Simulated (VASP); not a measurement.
# BiBrO (P4/nmm) in VASP: single point with PBEsol

Aim: the single point of BiBrO with PBEsol.

All numbers are computed with VASP 6.6.1; they aren't measurements. Logs are shortened: lines on timing, memory, paths and dates and some standing lists are left out, and cuts for length are marked.

### Step 1. The cell of the first run

The structure is tetragonal, space group P4/nmm (No. 129). Conventional cell: a = 3.906 Å, b = 3.906 Å, c = 8.780 Å, α = 90.00°, β = 90.00°, γ = 90.00°. Bi (site symmetry 4mm) has 4 O at 2.32 Å and 4 Br at 3.17 Å within 3.2 Å. Br (site symmetry 4mm) has 5 Bi at 3.17 to 4.08 Å and 4 O at 3.43 Å and 8 Br at 3.91 to 4.18 Å within 4.2 Å. O (site symmetry -4m2) has 4 Bi at 2.32 Å and 4 O at 2.76 Å within 3.1 Å.

### Step 2. Single point, PBEsol (22.32 Å³/atom)

INCAR reads:

```
  PREC = Accurate
  ENCUT = 520
  EDIFF = 1E-7
  ISMEAR = 0
  SIGMA = 0.02
  LREAL = F
  LASPH = T
  NELM = 80
  ALGO = Normal
  ISIF = 2
  LWAVE = F
  LCHARG = T
  GGA = PS
  LELF = T
  LVHAR = T
  NBANDS = 37
```

KPOINTS reads:

```
Automatic mesh
0
Gamma
  8 8 4
```

POSCAR reads:

```
BiBrO
1.0
    3.9056431781      0.0000000000      0.0000000000
    0.0000000000      3.9056431781      0.0000000000
    0.0000000000      0.0000000000      8.7795127563
Bi Br O
2 2 2
Direct
    0.0000000000      0.5000000000      0.1429914490
    0.5000000000      0.0000000000      0.8570085510
    0.0000000000      0.5000000000      0.6786754383
    0.5000000000      0.0000000000      0.3213245617
    0.0000000000      0.0000000000      0.0000000000
    0.5000000000      0.5000000000      0.0000000000
```

Potentials or basis: VASP PAW PBE potentials, release 64 (Bi_d, Br, O).

Run with:

```sh
cat potpaw_PBE.64/Bi_d/POTCAR potpaw_PBE.64/Br/POTCAR potpaw_PBE.64/O/POTCAR > POTCAR
mpirun -np 1 vasp_std > vasp.out
```

OUTCAR:

```text
PREC = Accurate
   ENCUT = 520
   EDIFF = 1E-7
   ISMEAR = 0
   LREAL = F
   LASPH = T
   NELM = 80
   ISIF = 2
   GGA = PS

 ion  position               nearest neighbor table
   1  0.000  0.500  0.143-   5 2.32   6 2.32   5 2.32   6 2.32   4 3.17   4 3.17   4 3.17   4 3.17
                             2 3.73   2 3.73   2 3.73   2 3.73
   2  0.500  0.000  0.857-   5 2.32   6 2.32   6 2.32   5 2.32   3 3.17   3 3.17   3 3.17   3 3.17
                             1 3.73   1 3.73   1 3.73   1 3.73
   3  0.000  0.500  0.679-   2 3.17   2 3.17   2 3.17   2 3.17
   4  0.500  0.000  0.321-   1 3.17   1 3.17   1 3.17   1 3.17
   5  0.000  0.000  0.000-   1 2.32   2 2.32   1 2.32   2 2.32
   6  0.500  0.500  0.000-   1 2.32   2 2.32   2 2.32   1 2.32

  LATTYP: Found a simple tetragonal cell.
 ALAT       =     3.9056431781
 C/A-ratio  =     2.2479044695

  Lattice vectors:

 A1 = (   3.9056431781,   0.0000000000,   0.0000000000)
 A2 = (   0.0000000000,   3.9056431781,   0.0000000000)
 A3 = (   0.0000000000,   0.0000000000,   8.7795127563)

Analysis of symmetry for initial positions (statically):
=====================================================================
 Subroutine PRICEL returns:
 Original cell was already a primitive cell.

 Routine SETGRP: Setting up the symmetry group for a
 simple tetragonal supercell.

 Subroutine GETGRP returns: Found 16 space group operations
 (whereof  8 operations were pure point group operations)
 out of a pool of 16 trial point group operations.

The static configuration has the point symmetry D_2d.
 The point group associated with its full space group is D_4h.

Analysis of symmetry for dynamics (positions and initial velocities):
=====================================================================
 Subroutine PRICEL returns:
 Original cell was already a primitive cell.

 Routine SETGRP: Setting up the symmetry group for a
 simple tetragonal supercell.

 Subroutine GETGRP returns: Found 16 space group operations
 (whereof  8 operations were pure point group operations)
 out of a pool of 16 trial point group operations.

The dynamic configuration has the point symmetry D_2d.
 The point group associated with its full space group is D_4h.

 Subroutine INISYM returns: Found 16 space group operations
 (whereof  8 operations are pure point group operations),
 and found     1 'primitive' translations

----------------------------------------------------------------------------------------

                                     Primitive cell

  volume of cell :     133.9231

  direct lattice vectors                    reciprocal lattice vectors
     3.905643178  0.000000000  0.000000000     0.256039775  0.000000000  0.000000000
     0.000000000  3.905643178  0.000000000     0.000000000  0.256039775  0.000000000
     0.000000000  0.000000000  8.779512756     0.000000000  0.000000000  0.113901537

  length of vectors
     3.905643178  3.905643178  8.779512756     0.256039775  0.256039775  0.113901537

  position of ions in fractional coordinates (direct lattice)
     0.000000000  0.500000000  0.142991449
     0.500000000  0.000000000  0.857008551
     0.000000000  0.500000000  0.678675438
     0.500000000  0.000000000  0.321324562
     0.000000000  0.000000000  0.000000000
     0.500000000  0.500000000  0.000000000

  ion indices of the primitive-cell ions
   primitive index   ion index
                 1           1
                 2           2
                 3           3
                 4           4
                 5           5
                 6           6

----------------------------------------------------------------------------------------

 KPOINTS: Automatic mesh

Automatic generation of k-mesh.
 Grid dimensions read from file:
 generate k-points for:    8    8    4

 Generating k-lattice:

  Cartesian coordinates                     Fractional coordinates (reciprocal lattice)
     0.032004972  0.000000000  0.000000000     0.125000000  0.000000000  0.000000000
     0.000000000  0.032004972  0.000000000     0.000000000  0.125000000  0.000000000
     0.000000000  0.000000000  0.028475384     0.000000000  0.000000000  0.250000000

  Length of vectors
     0.032004972  0.032004972  0.028475384

  Shift w.r.t. Gamma in fractional coordinates (k-lattice)
     0.000000000  0.000000000  0.000000000

 Subroutine IBZKPT returns following result:
 ===========================================

 Found     45 irreducible k-points:

 Following reciprocal coordinates:
            Coordinates               Weight
  0.000000  0.000000  0.000000      1.000000
  0.125000  0.000000  0.000000      4.000000
  0.250000  0.000000  0.000000      4.000000
  0.375000  0.000000  0.000000      4.000000
  0.500000  0.000000  0.000000      2.000000
  0.125000  0.125000  0.000000      4.000000
[... 16 lines left out ...]
  0.375000  0.125000  0.250000     16.000000
  0.500000  0.125000  0.250000      8.000000
 [... further k-points ...]
   k-points           NKPTS =     45   k-points in BZ     NKDIM =     45   number of bands    NBANDS=     37
   number of dos      NEDOS =    301   number of ions     NIONS =      6
   total plane-waves  NPLWV =  63000
   dimension x,y,z NGX =    30 NGY =   30 NGZ =   70
   dimension x,y,z NGXF=    60 NGYF=   60 NGZF=  140
   ions per type =               2   2   2
   NGX,Y,Z   is equivalent  to a cutoff of  12.77, 12.77, 13.25 a.u.
   NGXF,Y,Z  is equivalent  to a cutoff of  25.54, 25.54, 26.51 a.u.
 SYSTEM =  unknown system
   PREC   = accura    normal or accurate (medium, high low for compatibility)
   ISTART =      0    job   : 0-new  1-cont  2-samecut
   ICHARG =      2    charge: 1-file 2-atom 10-const
   ISPIN  =      1    spin polarized calculation?
   LNONCOLLINEAR =      F non collinear calculations
   LSORBIT =      F    spin-orbit coupling
   LASPH  =      T    aspherical Exc in radial PAW
   ENCUT  =  520.0 eV  38.22 Ry    6.18 a.u.   7.26  7.26 16.32*2*pi/ulx,y,z
   NELM   =     80;   NELMIN=  2; NELMDL= -5     # of ELM steps
   EDIFF  = 0.1E-06   stopping-criterion for ELM
   LREAL  =      F    real-space projection
   EDIFFG = 0.1E-05   stopping-criterion for IOM
   NSW    =      0    number of steps for IOM
   IBRION =     -1    ionic relax: 0-MD 1-quasi-New 2-CG
   NFREE  =      0    steps in history (QN), initial steepest desc. (CG)
   ISIF   =      2    stress and relaxation
   ISYM   =      2    0-nonsym 1-usesym 2-fastsym
   POTIM  = 0.5000    time-step for ionic-motion
   TEBEG  =    0.0;   TEEND  =   0.0 temperature during run
   PSTRESS=    0.0 pullay stress
   NELECT =      56.0000    total number of electrons
   NUPDOWN=      -1.0000    fix difference up-down
   EMIN   =  10.00;   EMAX   =-10.00  energy-range for DOS
   EFERMI =   0.00;   METHOD = LEGACY
   ISMEAR =     0;   SIGMA  =   0.02  broadening in eV -4-tet -1-fermi 0-gaus
   EFERMI_NEDOS =   21; number of points for ismear=-14 and -15
   IALGO  =     38    algorithm
   IMIX   =      4    mixing-type and parameters
     AMIX     =   0.40;   BMIX     =  1.00
     AMIX_MAG =   1.60;   BMIX_MAG =  1.00
  volume/ion in A,a.u.               =      22.32       150.63
  Fermi-wavevector in a.u.,A,eV,Ry     =   1.224200  2.313402 20.390579  1.498665
  Thomas-Fermi vector in A             =   2.359283
   LORBIT       =      0    0 simple, 1 ext, 2 COOP (PROOUT), +10 PAW based schemes
   GGA     = PS    functional components
   LHFCALC =     F    Hartree Fock is set to
   AEXX    =    0.0000 exact exchange contribution
   IVDW    =     0    specifies the selected vdW correction
   LEPSILON=     F    determine dielectric tensor
   LRPA    =     F    only Hartree local field effects (RPA)
 non-spin polarized calculation
 Gauss-broadening in eV      SIGMA  =   0.02
  energy-cutoff  :      520.00
  volume of cell :      133.92
 maximum number of plane-waves:      3632
 NGX is ok and might be reduce to    30
   NGX = 15   NGY = 15   NGZ = 33

 number of electron      56.0000000 magnetization

 Free energy of the ion-electron system (eV)
  ---------------------------------------------------
  ext. energy  EPLUGINS =         0.00000000
  ---------------------------------------------------
  free energy    TOTEN  =       -29.78600189 eV

  energy without entropy =      -29.78600189  energy(sigma->0) =      -29.78600189

 E-fermi :   3.2954     XC(G=0):  -9.7280

 val. band max:        3.2094215222   @ k =   0.3750   0.0000   0.5000
 cond. band min:       5.4351890116   @ k =   0.0000   0.0000   0.5000
 fundamental gap:      2.2257674894
 Fermi energy:         3.2953509905

 k-point     1 :       0.0000    0.0000    0.0000
  band No.  band energies     occupation
      1     -18.8409      2.00000
      2     -18.6475      2.00000
      3     -18.6475      2.00000
      4     -18.6404      2.00000
      5     -18.6344      2.00000
      6     -18.6072      2.00000
[... 29 lines left out ...]
     36      11.2076      0.00000
     37      11.2170      0.00000

 k-point     2 :       0.1250    0.0000    0.0000
  band No.  band energies     occupation
      1     -18.8360      2.00000
      2     -18.6478      2.00000
      3     -18.6461      2.00000
      4     -18.6331      2.00000
      5     -18.6315      2.00000
      6     -18.6061      2.00000
[... 29 lines left out ...]
     36      11.5527      0.00000
     37      11.6870      0.00000

 k-point     3 :       0.2500    0.0000    0.0000
  band No.  band energies     occupation
      1     -18.8241      2.00000
      2     -18.6631      2.00000
      3     -18.6449      2.00000
      4     -18.6423      2.00000
      5     -18.6159      2.00000
      6     -18.6146      2.00000
[... 29 lines left out ...]
     36      12.0759      0.00000
     37      12.1273      0.00000
[... 761 lines left out ...]
 k-point    23 :       0.3750    0.1250    0.2500
  band No.  band energies     occupation
      1     -18.8096      2.00000
      2     -18.7374      2.00000
      3     -18.6337      2.00000
      4     -18.6306      2.00000
      5     -18.6182      2.00000
      6     -18.6123      2.00000
[... 29 lines left out ...]
     36      11.9227      0.00000
     37      12.6036      0.00000

 k-point    24 :       0.5000    0.1250    0.2500
  band No.  band energies     occupation
      1     -18.7827      2.00000
      2     -18.7827      2.00000
      3     -18.6249      2.00000
      4     -18.6249      2.00000
      5     -18.6234      2.00000
      6     -18.6234      2.00000
[... 29 lines left out ...]
     36      11.7006      0.00000
     37      12.6034      0.00000

 [... further k-points ...]

------------------------ aborting loop because EDIFF is reached ----------------------------------------

  FORCE on cell =-STRESS in cart. coord.  units (eV):
  Direction    XX          YY          ZZ          XY          YZ          ZX
  --------------------------------------------------------------------------------------
  -------------------------------------------------------------------------------------
  Total       -0.3642476     -0.3642476     -0.3026835      0.0000000      0.0000000      0.0000000
  in kB       -4.3576437     -4.3576437     -3.6211268      0.0000000      0.0000000      0.0000000
  external PRESSURE =      -4.1121381 kB  Pullay stress =       0.0000000 kB

 VOLUME and BASIS-vectors are now :
 -----------------------------------------------------------------------------
  energy-cutoff  :      520.00
  volume of cell :      133.92
      direct lattice vectors                 reciprocal lattice vectors
     3.905643178  0.000000000  0.000000000     0.256039775  0.000000000  0.000000000
     0.000000000  3.905643178  0.000000000     0.000000000  0.256039775  0.000000000
     0.000000000  0.000000000  8.779512756     0.000000000  0.000000000  0.113901537

 POSITION                                       TOTAL-FORCE (eV/Angst)
 -----------------------------------------------------------------------------------
      0.00000      1.95282      1.25540         0.000000      0.000000      0.047098
      1.95282      0.00000      7.52412        -0.000000     -0.000000     -0.047098
      0.00000      1.95282      5.95844         0.000000     -0.000000      0.001682
      1.95282      0.00000      2.82107         0.000000      0.000000     -0.001682
      0.00000      0.00000      0.00000         0.000000     -0.000000      0.000000
      1.95282      1.95282      0.00000         0.000000     -0.000000      0.000000
 -----------------------------------------------------------------------------------
    total drift:                                0.000000      0.000000      0.000000

  FREE ENERGIE OF THE ION-ELECTRON SYSTEM (eV)
  ---------------------------------------------------
  free  energy   TOTEN  =       -29.7860018859 eV

  energy  without entropy=      -29.7860018859  energy(sigma->0) =      -29.78600189
```

Run time: 2.5 min. Hardware: 1 thread of Oxide Virtual Turin-like, shared host; peak memory 0.33 GiB.

Results:

```yaml
Free_energy: -29.7860 eV
Pressure: -0.4 GPa
Largest_force: 0.047 eV/Å
Band_gap_on_the_k_mesh: 2.23 eV (least direct gap 2.54 eV)
```

Forces in eV/Å, atoms in the order of the input:
```
Bi   0.000  0.000  0.047
Bi   0.000  0.000 -0.047
Br   0.000  0.000  0.002
Br   0.000  0.000 -0.002
O    0.000  0.000  0.000
O    0.000  0.000  0.000
```

Caveat: the PAW data sets were made with another functional, which shifts forces and pressure a little; spin-orbit coupling is left out, which moves the levels of the heavy elements; this functional lacks dispersion, which binds layers or chains, so the pressure and a relaxed spacing across them are unreliable. A k mesh can miss the band edges.
